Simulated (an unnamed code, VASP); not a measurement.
# PH12C6SN3: VASP beside the unnamed code, part 2 of 2

Aim: how closely do two programs agree when they are given the same cell, functional and k mesh? The cell is taken from a series of runs on this material, whose earlier steps may have relaxed, scaled, displaced or heated it; both programs get it as it stands.

VASP 6.6.1 and the unnamed code.

So far. Step 2 (VASP: single point, PBEsol): The run ends at a pressure of -0.11 GPa, with forces up to 0.099 eV/Å.

## Step 3: unnamed code: single point, PBEsol

Level of this step: the unnamed code beside VASP: Kohn-Sham DFT, plane waves, PBEsol (unnamed code).

The unnamed code runs on its default PAW (the set named soft_2) files.

The same cell, functional and mesh now go to the unnamed code, which takes its cutoff from its data sets.

input.yaml reads:

```yaml
crystal:
  lattice:
    - [4.6635807759, 2.6925196163, 2.7535569184]
    - [-4.6635807759, 2.6925196163, 2.7535569184]
    - [0.0, -5.3850392327, 2.7535569184]
  atoms:
    - { symbol: S, position: [0.2420831402, 0.2420831402, 0.2420831402] }
    - { symbol: P, position: [0.003865777, 0.003865777, 0.003865777] }
    - { symbol: "N", position: [0.8111997746, 0.5476461332, 0.8111997746] }
    - { symbol: "N", position: [0.5476461332, 0.8111997746, 0.8111997746] }
    - { symbol: "N", position: [0.8111997746, 0.8111997746, 0.5476461332] }
    - { symbol: C, position: [0.5845537744, 0.5845537744, 0.8398115781] }
    - { symbol: C, position: [0.5845537744, 0.8398115781, 0.5845537744] }
    - { symbol: C, position: [0.8398115781, 0.5845537744, 0.5845537744] }
    - { symbol: C, position: [0.9996335698, 0.698093864, 0.9996335698] }
    - { symbol: C, position: [0.698093864, 0.9996335698, 0.9996335698] }
    - { symbol: C, position: [0.9996335698, 0.9996335698, 0.698093864] }
    - { symbol: H, position: [0.4504702959, 0.4504702959, 0.7062007937] }
    - { symbol: H, position: [0.4504702959, 0.7062007938, 0.4504702959] }
    - { symbol: H, position: [0.7062007938, 0.4504702959, 0.4504702959] }
    - { symbol: H, position: [0.5633066726, 0.5633066726, 1.0126462035] }
    - { symbol: H, position: [0.5633066725, 1.0126462035, 0.5633066725] }
    - { symbol: H, position: [1.0126462035, 0.5633066725, 0.5633066725] }
    - { symbol: H, position: [0.6652467526, 0.9759649769, 0.1680504384] }
    - { symbol: H, position: [0.1680504384, 0.6652467526, 0.9759649769] }
    - { symbol: H, position: [0.9759649769, 0.1680504384, 0.6652467525] }
    - { symbol: H, position: [0.9759649769, 0.6652467526, 0.1680504384] }
    - { symbol: H, position: [0.6652467526, 0.1680504384, 0.9759649769] }
    - { symbol: H, position: [0.1680504384, 0.9759649769, 0.6652467525] }
kpoints:
  mp_grid: { grid: [3, 3, 3] }
scf:
  occupations: { method: fixed }
hamiltonian:
  xc: pbesol
  pseudopotentials: { kind: paw, frozen_core: stored }
output:
  forces: false
  stress: false
  efg:
    quadrupole_moments_barn: { S: -0.0694, "N": 0.02044, H: 0.00285783 }
```

On the command line:

```console
$ dft run input.yaml --threads 4 --pin off --max-ram 16384MiB --backend cpu --events-out ev --progress --plain --runs-dir out
```

Numbers of over 12 decimals in the logs are rounded to 6 here.

Log:

```text
Warning: <dir> the record states the generating functional pbe (its physics header spells it `PBE`), which answers neither for hamiltonian.xc's functional nor for the pbesol family's, and the run keeps its frozen core as the file was made (hamiltonian.pseudopotentials.frozen_core says where one is remade) — results may be inconsistent (PPs are generated against a specific XC)
Warning: <dir> the record states the generating functional pbe (its physics header spells it `PBE`), which answers neither for hamiltonian.xc's functional nor for the pbesol family's, and the run keeps its frozen core as the file was made (hamiltonian.pseudopotentials.frozen_core says where one is remade) — results may be inconsistent (PPs are generated against a specific XC)
Warning: <dir> the record states the generating functional pbe (its physics header spells it `PBE`), which answers neither for hamiltonian.xc's functional nor for the pbesol family's, and the run keeps its frozen core as the file was made (hamiltonian.pseudopotentials.frozen_core says where one is remade) — results may be inconsistent (PPs are generated against a specific XC)
Warning: <dir> the record states the generating functional pbe (its physics header spells it `PBE`), which answers neither for hamiltonian.xc's functional nor for the pbesol family's, and the run keeps its frozen core as the file was made (hamiltonian.pseudopotentials.frozen_core says where one is remade) — results may be inconsistent (PPs are generated against a specific XC)
Engine: dft, aarch64-unknown-linux-gnu
Pseudopotentials: kind: paw
Pseudopotential: S, paw, valence charge 6, recommended cutoff 420 eV (normal), S.paw
Pseudopotential: P, paw, valence charge 5, recommended cutoff 420 eV (normal), P.paw
Pseudopotential: N, paw, valence charge 5, recommended cutoff 420 eV (normal), N.paw
Pseudopotential: C, paw, valence charge 4, recommended cutoff 420 eV (normal), C.paw
Pseudopotential: H, paw, valence charge 1, recommended cutoff 420 eV (normal), H.paw
Functional definition: PBEsol
  exchange = pbesol_x
  correlation = pbesol_c
Crystal: 23 atoms, lattice volume = 207.455 Å³
Basis set: ecut = 420 eV, 4059 PW (Γ)
Bands: 54, of which v1, the nominal top of the filled ones, is band 31 counted from 1 (30 counted from 0)
Symmetry: 6 space group operations
Space group: R3m (ITA 160), of the structure as read, at distance tolerance 5.9e-5 Å
k-points: 6 of 27 (time reversal used)
Non-local potential: S, projectors of the file, l = 0: 2, l = 1: 2, l = 2: 2
Non-local potential: P, projectors of the file, l = 0: 2, l = 1: 2, l = 2: 2
Non-local potential: N, projectors of the file, l = 0: 2, l = 1: 2, l = 2: 1
Non-local potential: C, projectors of the file, l = 0: 2, l = 1: 2, l = 2: 1
Non-local potential: H, projectors of the file, l = 0: 2, l = 1: 1
PAW form: soft (Blöchl's): semilocal exchange-correlation on the pseudo side does not see the compensation charge
PAW frozen core: S, as the file was generated: the input asks for it (`frozen_core: stored`)
PAW frozen core: P, as the file was generated: the input asks for it (`frozen_core: stored`)
PAW frozen core: N, as the file was generated: the input asks for it (`frozen_core: stored`)
PAW frozen core: C, as the file was generated: the input asks for it (`frozen_core: stored`)
PAW one-centre angular grid: S, 110 points (default); XC on 64 Gauss nodes
PAW one-centre angular grid: P, 110 points (default); XC on 64 Gauss nodes
PAW one-centre angular grid: N, 110 points (default); XC on 64 Gauss nodes
PAW one-centre angular grid: C, 110 points (default); XC on 64 Gauss nodes
PAW one-centre angular grid: H, 110 points (default); XC on 64 Gauss nodes
Initial density: superposition of atomic densities (neutral atoms: chi_scale 0, normalization atom), corrected by the library's trained network
Initial wavefunctions: pseudopotential atomic-orbital guess
Functional: x = pbesol(κ = 0.804, μ = 0.123457), c = pbesol(β = 0.046)
SCF iter   1: F=—  HF=-4430.531804 eV  |F-HF|=—  |Δ(HF+E_count)|=         —  Δρ=8.46e-3  dr2=1.48e-1  ethr=1.77e-3  ⟨swp⟩=5.2  Hψ=1240  notcnv=0  defer=114
preconditioner: auto → Resta (q_TF=auto, 2.231 Å⁻¹)  ε∞=2.8  [insulator: Δε(μ)=4.255 eV  Ē_g=15.330 eV  n_scr=42 (ndim 8)  ℏωp=20.3 eV  f_vac=0.053  ε∞_Penn≈2.8]
SCF iter   2: F=—  HF=-4430.501520 eV  |F-HF|=—  |Δ(HF+E_count)|=   3.03e-2  Δρ=3.89e-3  dr2=2.15e-2  ethr=2.39e-4  ⟨swp⟩=2.5  Hψ=525  notcnv=0  defer=123
SCF iter   3: F=—  HF=-4430.499679 eV  |F-HF|=—  |Δ(HF+E_count)|=   1.84e-3  Δρ=1.33e-3  dr2=3.50e-3  ethr=3.47e-5  ⟨swp⟩=3.0  Hψ=402  notcnv=0  defer=42
automatic band count: iteration 3 solves 40 bands in place of 54: the levels show a gap, and the empty bands left out lie too high to hold charge; the band table lists the bands solved (type scf.n_extra_bands for more)
SCF iter   4: F=—  HF=-4430.500039 eV  |F-HF|=—  |Δ(HF+E_count)|=   3.60e-4  Δρ=3.00e-4  dr2=2.15e-4  ethr=5.65e-6  ⟨swp⟩=2.2  Hψ=382  notcnv=0  defer=41
SCF iter   5: F=—  HF=-4430.500230 eV  |F-HF|=—  |Δ(HF+E_count)|=   1.91e-4  Δρ=1.14e-4  dr2=2.85e-5  ethr=3.47e-7  ⟨swp⟩=2.0  Hψ=421  notcnv=0  defer=41
SCF iter   6: F=—  HF=-4430.500146 eV  |F-HF|=—  |Δ(HF+E_count)|=   8.39e-5  Δρ=3.68e-5  dr2=3.61e-6  ethr=4.59e-8  ⟨swp⟩=2.0  Hψ=418  notcnv=0  defer=26
SCF iter   7: F=—  HF=-4430.500150 eV  |F-HF|=—  |Δ(HF+E_count)|=   3.70e-6  Δρ=1.03e-5  dr2=2.88e-7  ethr=5.82e-9  ⟨swp⟩=2.0  Hψ=402  notcnv=0  defer=34
SCF iter   8: F=-4430.500150 eV  HF=-4430.500150 eV  |F-HF|=1.85e-8  |Δ(HF+E_count)|=   2.71e-7  Δρ=4.03e-6  dr2=4.02e-8  ethr=1.61e-10  ⟨swp⟩=3.7  Hψ=540  notcnv=0
SCF 1 converged in 8 iterations: F = -4430.500150 eV  dr2 = 4.02e-8
  greatest PAW one-centre occupation: 0.859 electrons in one spin orbital (limit 2), on the S atom at site 0 (counted from 0), in its partial waves of l = 0
SCF converged after 8 iterations
Free energy (F): -4430.500150 eV
Harris-Foulkes:  -4430.500150 eV  (|F-HF|=1.85e-8)
Internal energy: -4430.500150 eV  (E = F + TS)
E sigma→0 (E₀):  -4430.500150 eV
Fermi energy:    2.500975 eV
--- Per-component energies (eV) ---
  E_band       = -325.642175
  E_kinetic    = 1287.561976
  E_local      = -3541.027173  (includes V_loc(G=0)·N_el)
  E_nonlocal   = 377.854739
  E_hartree    = 1269.655524
  E_xc         = -727.868746
  E_vxc        = -869.485026  (∫ρ·V_xc dr)
  E_paw        = -2085.004499  (= ΣΔE_a)
  E_vpaw       = -119.845666  (= ΣTr[D̂ρ^β])
  E_aug_tail   = -0.015834  (compensation charges beyond the density's cutoff)
  E_ewald      = -1011.656138
  E_smearing   = -0.000000  (= −TS)
  E_closure    = 0.000000  (closes the sum)
  Σ components = -4430.500150   (vs F -4430.500150, Δ=0.00e0)
--- PAW observables at the nuclei: V_zz in 10²¹ V/m², potentials from the cell's mean, atoms counted from 1 ---
  atom   1  S  V_zz =   +18.779509   η = 0.0000   by run symmetry: allowed   C_q = -31.5136 MHz
            electrostatic potential = -1628.876242 V   contact ρ = none
  atom   2  P  V_zz =    +1.215043   η = 0.0000   by run symmetry: allowed
            electrostatic potential = -1487.396410 V   contact ρ = none
  atom   3  N  V_zz =   -10.447195   η = 0.1649   by run symmetry: allowed   C_q = -5.1634 MHz
            electrostatic potential = -507.492812 V   contact ρ = none
  atom   4  N  V_zz =   -10.447195   η = 0.1649   by run symmetry: allowed   C_q = -5.1634 MHz
            electrostatic potential = -507.492812 V   contact ρ = none
  atom   5  N  V_zz =   -10.447195   η = 0.1649   by run symmetry: allowed   C_q = -5.1634 MHz
            electrostatic potential = -507.492812 V   contact ρ = none
  atom   6  C  V_zz =    -2.524073   η = 0.8735   by run symmetry: allowed
            electrostatic potential = -408.044430 V   contact ρ = none
  atom   7  C  V_zz =    -2.524073   η = 0.8735   by run symmetry: allowed
            electrostatic potential = -408.044430 V   contact ρ = none
  atom   8  C  V_zz =    -2.524073   η = 0.8735   by run symmetry: allowed
            electrostatic potential = -408.044430 V   contact ρ = none
  atom   9  C  V_zz =    +2.205720   η = 0.5865   by run symmetry: allowed
            electrostatic potential = -408.622365 V   contact ρ = none
  atom  10  C  V_zz =    +2.205720   η = 0.5865   by run symmetry: allowed
            electrostatic potential = -408.622365 V   contact ρ = none
  atom  11  C  V_zz =    +2.205720   η = 0.5865   by run symmetry: allowed
            electrostatic potential = -408.622365 V   contact ρ = none
  atom  12  H  V_zz =    +2.504905   η = 0.0351   by run symmetry: allowed   C_q = +0.1731 MHz
            electrostatic potential = -37.100591 V   contact ρ = none
  atom  13  H  V_zz =    +2.504905   η = 0.0351   by run symmetry: allowed   C_q = +0.1731 MHz
            electrostatic potential = -37.100591 V   contact ρ = none
  atom  14  H  V_zz =    +2.504905   η = 0.0351   by run symmetry: allowed   C_q = +0.1731 MHz
            electrostatic potential = -37.100591 V   contact ρ = none
  atom  15  H  V_zz =    +2.536451   η = 0.0599   by run symmetry: allowed   C_q = +0.1753 MHz
            electrostatic potential = -37.072046 V   contact ρ = none
  atom  16  H  V_zz =    +2.536451   η = 0.0599   by run symmetry: allowed   C_q = +0.1753 MHz
            electrostatic potential = -37.072046 V   contact ρ = none
  atom  17  H  V_zz =    +2.536451   η = 0.0599   by run symmetry: allowed   C_q = +0.1753 MHz
            electrostatic potential = -37.072046 V   contact ρ = none
  atom  18  H  V_zz =    +2.603048   η = 0.0740   by run symmetry: allowed   C_q = +0.1799 MHz
            electrostatic potential = -36.919700 V   contact ρ = none
  atom  19  H  V_zz =    +2.603048   η = 0.0740   by run symmetry: allowed   C_q = +0.1799 MHz
            electrostatic potential = -36.919700 V   contact ρ = none
  atom  20  H  V_zz =    +2.603048   η = 0.0740   by run symmetry: allowed   C_q = +0.1799 MHz
            electrostatic potential = -36.919700 V   contact ρ = none
  atom  21  H  V_zz =    +2.603048   η = 0.0740   by run symmetry: allowed   C_q = +0.1799 MHz
            electrostatic potential = -36.919700 V   contact ρ = none
  atom  22  H  V_zz =    +2.603048   η = 0.0740   by run symmetry: allowed   C_q = +0.1799 MHz
            electrostatic potential = -36.919700 V   contact ρ = none
  atom  23  H  V_zz =    +2.603048   η = 0.0740   by run symmetry: allowed   C_q = +0.1799 MHz
            electrostatic potential = -36.919700 V   contact ρ = none
```

It took 3 s on 4 threads of Arm Neoverse V1, shared host; peak memory 0.5 GiB.

The column dr2 measures how far the density is from self-consistency, as an energy; F and HF (Harris–Foulkes) agree once it is small.

## Step 4: Comparison

Known differences besides the potentials themselves: fixed occupations in the unnamed code, narrow Gaussian smearing in VASP; the cutoff is 420 eV in the unnamed code and 520 eV in VASP. Total energies have different zeros and are not compared.

Both answers:

```tsv
quantity	unnamed code	VASP	difference
gap on the k mesh (eV)	4.143	4.152	-0.009
```

A gap on the mesh is an upper bound, since the band edges may lie between its points.

## Step 5: Outcome

```yaml
difference_in_gap_on_the_k_mesh_single_point_pbesol: -0.0089 eV
```

In words: The difference in gap on the k mesh is -0.0089 eV (single point, PBEsol), within the 0.08 eV picked in this series as the mark of a large difference. How closely two codes agree says nothing of how well the functional describes the real material.

[Lines on the potential files, build, host, timing and source positions are cut from VASP's logs without a mark.]

[Logs are printed without paths, hosts, clocks, repeated set-up lines and the standing remarks that a program may print on its own settings, such as how far it seeks lower states.]

[Hosts, paths, dates, database ids (printed as entryN), source tags and the programs' standing remarks are cut or masked in the printed files.]

[VASP runs that did not converge can be left out without a line of their own.]
